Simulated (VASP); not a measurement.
# Cu3Pd (Pm-3m) in VASP: settings compared, part 2 of 2

VASP 6.6.1. Earlier steps stand in the parts before.

## (4) Relaxation of cell and atoms, PBEsol+U

This run uses another cell than the first one, of 12.56 Å³/atom.

The input, INCAR:

```
PREC = Accurate
ENCUT = 600
EDIFF = 1E-7
ISMEAR = -1
SIGMA = 0.1
LREAL = False
LASPH = True
NELM = 150
ALGO = Normal
ISIF = 3
LWAVE = False
LCHARG = False
LMAXMIX = 4
LDAU = True
LDAUTYPE = 2
LDAUL = 2 -1
LDAUU = 1 0
LDAUJ = 0 0
LDAUPRINT = 1
GGA = PS
IBRION = 2
NSW = 100
EDIFFG = -0.002
```

The input, KPOINTS:

```
Automatic mesh
0
Gamma
  10 10 10
```

The input, POSCAR:

```
Cu3Pd
1.0
    3.6900000000      0.0000000000      0.0000000000
    0.0000000000      3.6900000000      0.0000000000
    0.0000000000      0.0000000000      3.6900000000
Cu Pd
3 1
Direct
    0.0000000000      0.5000000000      0.5000000000
    0.5000000000      0.0000000000      0.5000000000
    0.5000000000      0.5000000000      0.0000000000
    0.0000000000      0.0000000000      0.0000000000
```

Potentials or basis: VASP PAW PBE potentials, release 64 (Cu, Pd).

Run with:

```
$ cat potpaw_PBE.64/Cu/POTCAR potpaw_PBE.64/Pd/POTCAR > POTCAR
$ mpirun -np 1 vasp_std > vasp.out
```

OUTCAR:

```text
PREC = Accurate
   ENCUT = 600
   EDIFF = 1E-7
   ISMEAR = -1
   LREAL = False
   LASPH = True
   NELM = 150
   ISIF = 3
   GGA = PS
   IBRION = 2
   NSW = 100
   EDIFFG = -0.002

 ion  position               nearest neighbor table
   1  0.000  0.500  0.500-   2 2.61   3 2.61   4 2.61   3 2.61   4 2.61   2 2.61   4 2.61   4 2.61
                             2 2.61   3 2.61   3 2.61   2 2.61
   2  0.500  0.000  0.500-   1 2.61   3 2.61   4 2.61   3 2.61   4 2.61   1 2.61   3 2.61   3 2.61
                             1 2.61   4 2.61   4 2.61   1 2.61
   3  0.500  0.500  0.000-   1 2.61   2 2.61   4 2.61   1 2.61   2 2.61   2 2.61   4 2.61   2 2.61
                             1 2.61   4 2.61   1 2.61   4 2.61
   4  0.000  0.000  0.000-   1 2.61   2 2.61   3 2.61   1 2.61   2 2.61   1 2.61   3 2.61   1 2.61
                             2 2.61   3 2.61   2 2.61   3 2.61

  LATTYP: Found a simple cubic cell.
 ALAT       =     3.6900000000

  Lattice vectors:

 A1 = (   3.6900000000,   0.0000000000,   0.0000000000)
 A2 = (   0.0000000000,   3.6900000000,   0.0000000000)
 A3 = (   0.0000000000,   0.0000000000,   3.6900000000)

Analysis of symmetry for initial positions (statically):
=====================================================================
 Subroutine PRICEL returns:
 Original cell was already a primitive cell.

 Routine SETGRP: Setting up the symmetry group for a
 simple cubic supercell.

 Subroutine GETGRP returns: Found 48 space group operations
 (whereof 48 operations were pure point group operations)
 out of a pool of 48 trial point group operations.

The static configuration has the point symmetry O_h .

Analysis of symmetry for dynamics (positions and initial velocities):
=====================================================================
 Subroutine PRICEL returns:
 Original cell was already a primitive cell.

 Routine SETGRP: Setting up the symmetry group for a
 simple cubic supercell.

[... 138 lines left out ...]
   LHFCALC =     F    Hartree Fock is set to
   AEXX    =    0.0000 exact exchange contribution
   IVDW    =     0    specifies the selected vdW correction
   LEPSILON=     F    determine dielectric tensor
   LRPA    =     F    only Hartree local field effects (RPA)
 conjugate gradient relaxation of ions
 non-spin polarized calculation
  energy-cutoff  :      600.00
  volume of cell :       50.24
 maximum number of plane-waves:      1743
 NGX is ok and might be reduce to    30
   NGX = 15   NGY = 15   NGZ = 15

--------------------------------------- Ionic step        1  -------------------------------------------

 number of electron      43.0000039 magnetization

 Free energy of the ion-electron system (eV)
  ---------------------------------------------------
  ext. energy  EPLUGINS =         0.00000000
  ---------------------------------------------------
  free energy    TOTEN  =       -18.20803810 eV

  energy without entropy =      -18.16505022  energy(sigma->0) =      -18.18654416

------------------------ aborting loop because EDIFF is reached ----------------------------------------

  FORCE on cell =-STRESS in cart. coord.  units (eV):
  Direction    XX          YY          ZZ          XY          YZ          ZX
  --------------------------------------------------------------------------------------
  -------------------------------------------------------------------------------------
  Total       -1.4996728     -1.4996728     -1.4996728      0.0000000      0.0000000     -0.0000000
  in kB      -47.8220298    -47.8220298    -47.8220298      0.0000000      0.0000000     -0.0000000
  external PRESSURE =     -47.8220298 kB  Pullay stress =       0.0000000 kB
[... 162 lines left out ...]
--------------------------------------- Ionic step        3  -------------------------------------------

 number of electron      42.9999988 magnetization

 Free energy of the ion-electron system (eV)
  ---------------------------------------------------
  ext. energy  EPLUGINS =         0.00000000
  ---------------------------------------------------
  free energy    TOTEN  =       -18.23088642 eV

  energy without entropy =      -18.18900469  energy(sigma->0) =      -18.20994555

 E-fermi :   8.1820     XC(G=0): -13.1903

 val. band max:        8.1759859365   @ k =   0.5000   0.5000   0.3000
 cond. band min:       8.2013745363   @ k =   0.5000   0.5000   0.2000
 fundamental gap:      0.0253885998
 Fermi energy:         8.1820102909

 k-point     1 :       0.0000    0.0000    0.0000
  band No.  band energies     occupation
      1      -0.5477      2.00000
      2       2.8302      2.00000
      3       2.8302      2.00000
      4       3.5661      2.00000
      5       3.5661      2.00000
      6       3.5661      2.00000
[... 661 lines left out ...]
     24      12.2225      0.00000
     25      16.7418      0.00000

 [... further k-points ...]

------------------------ aborting loop because EDIFF is reached ----------------------------------------

  FORCE on cell =-STRESS in cart. coord.  units (eV):
  Direction    XX          YY          ZZ          XY          YZ          ZX
  --------------------------------------------------------------------------------------
  -------------------------------------------------------------------------------------
  Total       -0.0073243     -0.0073243     -0.0073243      0.0000000      0.0000000     -0.0000000
  in kB       -0.2406559     -0.2406559     -0.2406559      0.0000000      0.0000000     -0.0000000
  external PRESSURE =      -0.2406559 kB  Pullay stress =       0.0000000 kB
[... 19 lines left out ...]
  FREE ENERGIE OF THE ION-ELECTRON SYSTEM (eV)
  ---------------------------------------------------
  free  energy   TOTEN  =       -18.2308864237 eV

  energy  without entropy=      -18.1890046857  energy(sigma->0) =      -18.20994555

 reached required accuracy - stopping structural energy minimisation
```

CONTCAR:

```text
Cu3Pd
   1.00000000000000
     3.6533625557514018    0.0000000000000000   -0.0000000000000000
     0.0000000000000000    3.6533625557514018    0.0000000000000000
     0.0000000000000000    0.0000000000000000    3.6533625557514018
  Cu              Pd
     3     1
Direct
     0.0000000000000000    0.5000000000000000    0.5000000000000000
     0.5000000000000000    0.0000000000000000    0.5000000000000000
     0.5000000000000000    0.5000000000000000    0.0000000000000000
     0.0000000000000000    0.0000000000000000    0.0000000000000000

  0.00000000E+00  0.00000000E+00  0.00000000E+00
  0.00000000E+00  0.00000000E+00  0.00000000E+00
  0.00000000E+00  0.00000000E+00  0.00000000E+00
  0.00000000E+00  0.00000000E+00  0.00000000E+00
```

Run time: 6.7 min. Hardware: 1 thread of AMD EPYC, shared host; peak memory 0.2 GiB.

What came out:

```yaml
Free_energy: -18.2309 eV
Relaxed_volume: 12.19 Å³/atom
Relaxed_cell: a = 3.653 Å, b = 3.653 Å, c = 3.653 Å, α = 90.00°, β = 90.00°, γ = 90.00°
Space_group_after_relaxing_to_0.1_Å: Pm-3m (No. 221)
Energy_gained_by_relaxing: 5.7 meV/atom
Ionic_steps: 3
Pressure_after_relaxing: 0.0 GPa
Band_gap_on_the_k_mesh: zero (an odd number of electrons rules out a gap without spin polarisation)
```

The path:
```tsv
step	energy change (eV)	largest force (eV/Å)	pressure (GPa)	volume (Å³)
1	0.0000	0.0000	-4.78	50.24
2	-0.0064	0.0000	4.56	47.57
3	-0.0228	0.0000	-0.02	48.76
```

Final structure:
```xyz
4
Lattice="3.6534 0.0000 0.0000 0.0000 3.6534 0.0000 0.0000 0.0000 3.6534" Properties=species:S:1:pos:R:3 pbc="T T T"
Cu    0.0000    1.8267    1.8267
Cu    1.8267    0.0000    1.8267
Cu    1.8267    1.8267    0.0000
Pd    0.0000    0.0000    0.0000
```

Eigenvalues of the final occupation matrices:
```
    site  spin  trace               eigenvalues
site 1 d     1   4.62  0.91 0.92 0.92 0.93 0.94
site 1 d     2   4.62  0.91 0.92 0.92 0.93 0.94
site 2 d     1   4.62  0.91 0.92 0.92 0.93 0.94
site 2 d     2   4.62  0.91 0.92 0.92 0.93 0.94
site 3 d     1   4.62  0.91 0.92 0.92 0.93 0.94
site 3 d     2   4.62  0.91 0.92 0.92 0.93 0.94
```

Caveat: the PAW data sets were made with another functional, which shifts forces and pressure a little; U without spin polarisation on a metal has little footing; the U is typed as a test and isn't derived for this compound.

## (5) Summary

```csv
task,level,U,cell,cutoff (eV),gap on the mesh (eV),pressure (GPa),relaxed volume (Å³/atom)
single point,PBEsol+U,Cu d U = 1.0 eV,"a = 3.656 Å, 4 atoms",520,none,-0.4,-
relaxation of cell and atoms,PBEsol,-,"relaxed from a = 3.690 Å, 4 atoms",600,none,0.0,12.23
relaxation of cell and atoms,PBEsol+U,Cu d U = 1.0 eV,"relaxed from a = 3.690 Å, 4 atoms",600,none,0.0,12.19
```

Alike in all rows: potentials or basis VASP PAW PBE potentials, release 64 (Cu, Pd); no spin polarisation; k mesh 10 × 10 × 10; smearing fermi-dirac 0.1 eV.

Caveats: the PAW data sets were made with another functional, which shifts forces and pressure a little; U without spin polarisation on a metal has little footing (at least some runs); the U is typed as a test and isn't derived for this compound (at least some runs).

Absolute energies hang on the potentials; compare differences alone.

The gap in the log of VASP goes by the Fermi energy; the results here count the filled bands.